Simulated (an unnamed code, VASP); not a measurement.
## Cross-check of Fe3Ge between VASP and the unnamed code

One calculation is typed for both programs; each brings its own data sets and cutoff. How far apart do they land? The cell is taken from a series of runs on this material, whose earlier steps may have relaxed or scaled it; both programs get it as it stands.

Method: plane waves, with VASP 6.6.1 beside it; single point at PBEsol, spin-orbit coupling, in the unnamed code.

### Step 1. The starting structure

Symmetry: Fm-3m, No. 225, cubic system. The conventional cell has a = 5.751 Å, b = 5.751 Å, c = 5.751 Å, α = 90.00°, β = 90.00°, γ = 90.00°. Nearest to Fe lie 8 Fe at 2.49 Å. Nearest to Fe lie 4 Fe at 2.49 Å and 4 Ge at 2.49 Å. Ge has 8 Fe at 2.49 Å nearest. Farther neighbours are not listed.

### Step 2. The unnamed code: single point, PBEsol, spin-orbit coupling

The unnamed code runs on its NC_fr files.

A single point gives forces, pressure and levels at one fixed geometry, so differences don't come from the geometry; what else differs is listed under the comparison.

The input, input.yaml:

```yaml
crystal:
  lattice:
    - [0.0, 2.8755854299, 2.8755854299]
    - [2.8755854299, 0.0, 2.8755854299]
    - [2.8755854299, 2.8755854299, 0.0]
  atoms:
    - { symbol: Fe, position: [0.5, 0.5, 0.5], spin: 2.8, spin_axis: [0.0, 0.0, 1.0] }
    - { symbol: Fe, position: [0.25, 0.25, 0.25], spin: 2.8, spin_axis: [0.0, 0.0, 1.0] }
    - { symbol: Fe, position: [0.75, 0.75, 0.75], spin: 2.8, spin_axis: [0.0, 0.0, 1.0] }
    - { symbol: Ge, position: [0.0, 0.0, 0.0] }
kpoints:
  mp_grid: { grid: [5, 5, 5] }
  band_path:
    path:
      - [0.0, 0.0, 0.0]
      - [0.5, 0.0, 0.5]
      - [0.625, 0.25, 0.625]
      - [0.375, 0.375, 0.75]
      - [0.0, 0.0, 0.0]
      - [0.5, 0.5, 0.5]
    npoints: 15
scf:
  occupations: { method: fermi_dirac, width: 0.05 }
  n_extra_bands: 36
  max_iter: 120
hamiltonian:
  xc: pbesol
  pseudopotentials: { kind: nc_fr }
magnetization:
  noncollinear: true
  spin_orbit: true
basis:
  ecutwfc: 860.0
output:
  write_bands: true
  eigenvalues: true
checkpoint:
  write: ck
```

Launch:

```bash
> dft run input.yaml --threads 4 --pin off --max-ram 9216MiB --backend cpu --events-out ev --progress --plain --runs-dir out
```

Numbers of over 12 decimals in the logs are rounded to 6 here.

Output:

```text
Warning: basis.ecutwfc = 860 eV is below the records' recommended 1224.512381 eV, and the density's cutoff is lower with it unless basis.ecutrho_ratio is high enough to keep the records' density cutoff: compare with a run at a higher cutoff
scf.n_extra_bands = 36 over 62 filled bands (N_el = 62.0): the run solves 98 bands
Engine: dft, aarch64-unknown-linux-gnu
Pseudopotentials: kind: nc_fr
Pseudopotential: Fe, nc_fr, valence charge 16, recommended cutoff 1224.512381 eV (normal), Fe.nc_fr.paw (PseudoDojo's, or run here from an input of PseudoDojo's: the run reads no file of this project's for it)
Pseudopotential: Ge, nc_fr, valence charge 14, recommended cutoff 1061.244064 eV (normal), Ge.nc_fr.paw (PseudoDojo's, or run here from an input of PseudoDojo's: the run reads no file of this project's for it)
Functional definition: PBEsol
  exchange = pbesol_x
  correlation = pbesol_c
Crystal: 4 atoms, lattice volume = 47.556 Å³
Basis set: ecut = 860 eV, 2733 PW (Γ)
Bands: 98, of which v1, the nominal top of the filled ones, is band 62 counted from 1 (61 counted from 0)
Symmetry: 8 space group operations + 8 with time reversal
Magnetic group: BNS 139.537 (UNI 1197), of the structure as read, at distance tolerance 3.6e-5 Å
k-points: 18 of 125 (time reversal used)
Projection manifold: j_resolved (fully-relativistic pseudo-atomic orbitals)
Non-local potential: Fe, projectors of the file, l = 0: 2, l = 1: 4, l = 2: 4
Non-local potential: Ge, projectors of the file, l = 0: 2, l = 1: 4, l = 2: 4
Initial density: superposition of atomic densities (chi_scale 0.1, normalization cell)
Starting moments: Σ|m| = 8.4 μB on 3 of 4 sites
Initial wavefunctions: pseudopotential atomic-orbital guess
Functional: x = pbesol(κ = 0.804, μ = 0.123457), c = pbesol(β = 0.046)
iter 1 solved again at ethr=1.96e-3 eV; its pass at ethr=3.10e-3 eV (dr2=1.22e0 eV) is discarded
SCF iter   1: F=—  HF=-12644.323943 eV  |F-HF|=—  |Δ(HF+E_count)|=         —  Δρ=1.82e-1  dr2=1.22e0  dr2_m=3.61e0  ethr=1.96e-3  |M|=6.72e0 ∫|m|=6.92e0 μB  |m|>n=0.0e0 m-floor=0.0e0 τ_xc=0.0e0 mc-row=0.0e0  β_m=0.30  ⟨swp⟩=4.2  Hψ=11857  notcnv=0
preconditioner: auto → Kerker (q_TF=auto, 2.852 Å⁻¹)  [metal: Δε(μ)=0.067 eV  Ē_g=17.607 eV  σ=0.050 eV  W_gap=0.32  n_scr=14 (ndim 8)  ℏωp=33.2 eV  f_vac=0.000  D(μ)=4.02/eV (n_scr^D=58)]
spin=Noncollinear: Kerker preconditioning applied to the charge; magnetization (m_x, m_y, m_z) channels mix plain (no charge-response kernel on spin).
SCF iter   2: F=—  HF=-12644.424060 eV  |F-HF|=—  |Δ(HF+E_count)|=   1.00e-1  Δρ=1.30e-1  dr2=7.30e-1  dr2_m=1.85e0  ethr=1.96e-3  |M|=6.67e0 ∫|m|=6.91e0 μB  |m|>n=0.0e0 m-floor=0.0e0 τ_xc=2.8e-3 mc-row=0.0e0  β_m=0.30  ⟨swp⟩=2.1  Hψ=2361  notcnv=0
SCF iter   3: F=—  HF=-12644.414251 eV  |F-HF|=—  |Δ(HF+E_count)|=   9.81e-3  Δρ=9.87e-2  dr2=4.13e-1  dr2_m=1.06e0  ethr=1.18e-3  |M|=6.51e0 ∫|m|=6.81e0 μB  |m|>n=0.0e0 m-floor=0.0e0 τ_xc=5.3e-3 mc-row=0.0e0  β_m=0.30  ⟨swp⟩=2.1  Hψ=2445  notcnv=0  defer=155
SCF iter   4: F=—  HF=-12644.414552 eV  |F-HF|=—  |Δ(HF+E_count)|=   3.01e-4  Δρ=6.85e-2  dr2=2.91e-2  dr2_m=5.11e-1  ethr=6.66e-4  |M|=6.53e0 ∫|m|=6.85e0 μB  |m|>n=0.0e0 m-floor=0.0e0 τ_xc=6.9e-3 mc-row=0.0e0  β_m=0.30  ⟨swp⟩=2.8  Hψ=2839  notcnv=0  defer=431
SCF iter   5: F=—  HF=-12644.461987 eV  |F-HF|=—  |Δ(HF+E_count)|=   4.74e-2  Δρ=5.36e-2  dr2=2.48e-2  dr2_m=3.13e-1  ethr=4.69e-5  |M|=6.44e0 ∫|m|=6.79e0 μB  |m|>n=0.0e0 m-floor=0.0e0 τ_xc=8.6e-3 mc-row=0.0e0  β_m=0.30  ⟨swp⟩=2.0  Hψ=2674  notcnv=0  defer=453
SCF iter   6: F=—  HF=-12644.491096 eV  |F-HF|=—  |Δ(HF+E_count)|=   2.91e-2  Δρ=3.97e-2  dr2=4.47e-3  dr2_m=1.72e-1  ethr=4.00e-5  |M|=6.40e0 ∫|m|=6.77e0 μB  |m|>n=0.0e0 m-floor=0.0e0 τ_xc=9.8e-3 mc-row=0.0e0  β_m=0.30  ⟨swp⟩=2.0  Hψ=1825  notcnv=0  defer=453
SCF iter   7: F=—  HF=-12644.508198 eV  |F-HF|=—  |Δ(HF+E_count)|=   1.71e-2  Δρ=2.95e-2  dr2=1.46e-3  dr2_m=9.46e-2  ethr=7.21e-6  |M|=6.37e0 ∫|m|=6.75e0 μB  |m|>n=0.0e0 m-floor=0.0e0 τ_xc=1.1e-2 mc-row=0.0e0  β_m=0.30  ⟨swp⟩=2.0  Hψ=2195  notcnv=0  defer=453
SCF iter   8: F=—  HF=-12644.518516 eV  |F-HF|=—  |Δ(HF+E_count)|=   1.03e-2  Δρ=2.36e-2  dr2=4.06e-3  dr2_m=6.08e-2  ethr=2.36e-6  |M|=6.32e0 ∫|m|=6.72e0 μB  |m|>n=0.0e0 m-floor=0.0e0 τ_xc=1.2e-2 mc-row=0.0e0  β_m=0.30  ⟨swp⟩=2.1  Hψ=2468  notcnv=0  defer=453
SCF iter   9: F=—  HF=-12644.524963 eV  |F-HF|=—  |Δ(HF+E_count)|=   6.45e-3  Δρ=1.86e-2  dr2=5.27e-3  dr2_m=3.78e-2  ethr=2.36e-6  |M|=6.29e0 ∫|m|=6.70e0 μB  |m|>n=0.0e0 m-floor=0.0e0 τ_xc=1.2e-2 mc-row=0.0e0  β_m=0.30  ⟨swp⟩=1.7  Hψ=1717  notcnv=0  defer=453
SCF iter  10: F=—  HF=-12644.528638 eV  |F-HF|=—  |Δ(HF+E_count)|=   3.68e-3  Δρ=1.44e-2  dr2=1.79e-3  dr2_m=2.27e-2  ethr=2.36e-6  |M|=6.27e0 ∫|m|=6.69e0 μB  |m|>n=0.0e0 m-floor=0.0e0 τ_xc=1.3e-2 mc-row=0.0e0  β_m=0.30  ⟨swp⟩=1.9  Hψ=1738  notcnv=0  defer=453
SCF iter  11: F=—  HF=-12644.530892 eV  |F-HF|=—  |Δ(HF+E_count)|=   2.25e-3  Δρ=1.12e-2  dr2=1.65e-4  dr2_m=1.37e-2  ethr=2.36e-6  |M|=6.26e0 ∫|m|=6.68e0 μB  |m|>n=0.0e0 m-floor=0.0e0 τ_xc=1.3e-2 mc-row=0.0e0  β_m=0.30  ⟨swp⟩=2.0  Hψ=1601  notcnv=0  defer=453
Mixer restart at iter 11: flushing history
spin-set hold released at iteration 11 (site moments contracting): the magnetisation degrees of freedom join the quasi-Newton model from the next iteration; the mixer history was flushed
SCF iter  12: F=—  HF=-12644.532360 eV  |F-HF|=—  |Δ(HF+E_count)|=   1.47e-3  Δρ=9.03e-3  dr2=7.58e-5  dr2_m=8.89e-3  ethr=2.67e-7  |M|=6.24e0 ∫|m|=6.67e0 μB  |m|>n=0.0e0 m-floor=0.0e0 τ_xc=1.4e-2 mc-row=0.0e0  β_m=0.54  ⟨swp⟩=2.1  Hψ=2321  notcnv=0  defer=453
SCF iter  13: F=—  HF=-12644.535807 eV  |F-HF|=—  |Δ(HF+E_count)|=   3.45e-3  Δρ=3.42e-3  dr2=2.64e-3  dr2_m=1.27e-3  ethr=1.22e-7  |M|=6.19e0 ∫|m|=6.62e0 μB  |m|>n=0.0e0 m-floor=0.0e0 τ_xc=1.5e-2 mc-row=0.0e0  β_m=0.82  ⟨swp⟩=3.1  Hψ=2575  notcnv=0  defer=453
SCF iter  14: F=—  HF=-12644.535980 eV  |F-HF|=—  |Δ(HF+E_count)|=   1.73e-4  Δρ=1.65e-3  dr2=1.06e-3  dr2_m=1.10e-4  ethr=1.22e-7  |M|=6.18e0 ∫|m|=6.61e0 μB  |m|>n=0.0e0 m-floor=0.0e0 τ_xc=1.5e-2 mc-row=0.0e0  β_m=0.89  ⟨swp⟩=2.8  Hψ=2629  notcnv=0  defer=453
SCF iter  15: F=—  HF=-12644.535972 eV  |F-HF|=—  |Δ(HF+E_count)|=   8.01e-6  Δρ=5.46e-4  dr2=9.95e-6  dr2_m=3.25e-5  ethr=1.22e-7  |M|=6.18e0 ∫|m|=6.60e0 μB  |m|>n=0.0e0 m-floor=0.0e0 τ_xc=1.5e-2 mc-row=0.0e0  β_m=0.95  ⟨swp⟩=2.2  Hψ=2532  notcnv=0  defer=453
SCF iter  16: F=—  HF=-12644.535986 eV  |F-HF|=—  |Δ(HF+E_count)|=   1.41e-5  Δρ=1.74e-4  dr2=8.76e-6  dr2_m=1.60e-6  ethr=1.60e-8  |M|=6.17e0 ∫|m|=6.60e0 μB  |m|>n=0.0e0 m-floor=0.0e0 τ_xc=1.5e-2 mc-row=0.0e0  β_m=0.73  ⟨swp⟩=2.4  Hψ=2438  notcnv=0  defer=453
SCF iter  17: F=—  HF=-12644.535985 eV  |F-HF|=—  |Δ(HF+E_count)|=   1.10e-6  Δρ=2.44e-5  dr2=7.08e-8  dr2_m=6.53e-8  ethr=1.61e-10  |M|=6.17e0 ∫|m|=6.60e0 μB  |m|>n=0.0e0 m-floor=0.0e0 τ_xc=1.5e-2 mc-row=0.0e0  β_m=0.87  ⟨swp⟩=8.8  Hψ=9049  notcnv=0
SCF iter  18: F=-12644.535985 eV  HF=-12644.535985 eV  |F-HF|=4.44e-9  |Δ(HF+E_count)|=   1.25e-8  Δρ=5.15e-6  dr2=6.22e-9  dr2_m=2.90e-9  ethr=1.14e-10  |M|=6.17e0 ∫|m|=6.60e0 μB  |m|>n=0.0e0 m-floor=0.0e0 τ_xc=1.5e-2 mc-row=0.0e0  ⟨swp⟩=2.0  Hψ=2950  notcnv=0
SCF 1 converged in 18 iterations: F = -12644.535985 eV  dr2 = 6.22e-9
NSCF: frozen V_eff on 76 k-points
SCF converged after 18 iterations
Magnetization: |M| = 6.1712 μB,  M = (-0.0000, -0.0000, +6.1712) μB
Absolute magnetization: 6.5951 μB (∫|m|)
  site 0: m = (-0.0000, -0.0000, +2.5758) μB, |m| = 2.5758 μB  (R = 1.03 Å)
  site 1: m = (+0.0000, +0.0000, +1.8731) μB, |m| = 1.8731 μB  (R = 1.03 Å)
  site 2: m = (+0.0000, -0.0000, +1.8731) μB, |m| = 1.8731 μB  (R = 1.03 Å)
  site 3: m = (-0.0000, -0.0000, -0.0543) μB, |m| = 0.0543 μB  (R = 1.03 Å)
Free energy (F): -12644.535985 eV
Harris-Foulkes:  -12644.535985 eV  (|F-HF|=4.44e-9)
Internal energy: -12644.512773 eV  (E = F + TS)
E sigma→0 (E₀):  -12644.524379 eV
Entropy (-TS):   -0.023212 eV (-5.803 meV/atom)
Fermi energy:    18.532931 eV
--- Per-component energies (eV) ---
  E_band       = -656.854787
  E_kinetic    = 6504.116155
  E_local      = -9532.144421  (includes V_loc(G=0)·N_el)
  E_nonlocal   = -1856.200305
  E_hartree    = 3036.897092
  E_xc         = -2026.868843
  E_vxc        = -1846.418818  (∫ρ·V_xc dr)
  E_ewald      = -8770.312452
  E_smearing   = -0.023212  (= −TS)
  E_closure    = 0.000000  (closes the sum)
  Σ components = -12644.535985   (vs F -12644.535985, Δ=0.00e0)
--- Band table (eV; the first three rows and the last of 18) ---
  k-point 0: bands = [... 58 lower, 17.7736, 19.3216, 19.3465, 19.3728, 20.0587, 20.0593, 20.0654, 20.0663, ... 32 higher]
  k-point 1: bands = [... 58 lower, 17.7850, 18.7354, 18.9826, 18.9869, 19.9727, 19.9948, 20.0270, 20.0362, ... 32 higher]
  k-point 2: bands = [... 58 lower, 17.5584, 18.1871, 18.2075, 18.4129, 18.4322, 19.7385, 19.7524, 19.9466, ... 32 higher]
  k-point 17: bands = [... 58 lower, 17.8678, 17.9153, 17.9704, 18.1413, 18.2856, 18.2995, 18.8347, 19.2336, ... 32 higher]
```

Wall time 1.9 min (4 threads of Arm Neoverse N1, shared host); peak memory 1.4 GiB.

(Part 1 of 2 ends here.)

[Lines on the potential files, build, host, timing and source positions are cut from VASP's logs without a mark.]

[Logs are printed without paths, hosts, clocks, repeated set-up lines and the standing remarks that a program may print on its own settings, such as how far it seeks lower states.]

[Hosts, paths, dates, database ids (printed as entryN), source tags and the programs' standing remarks are cut or masked in the printed files.]
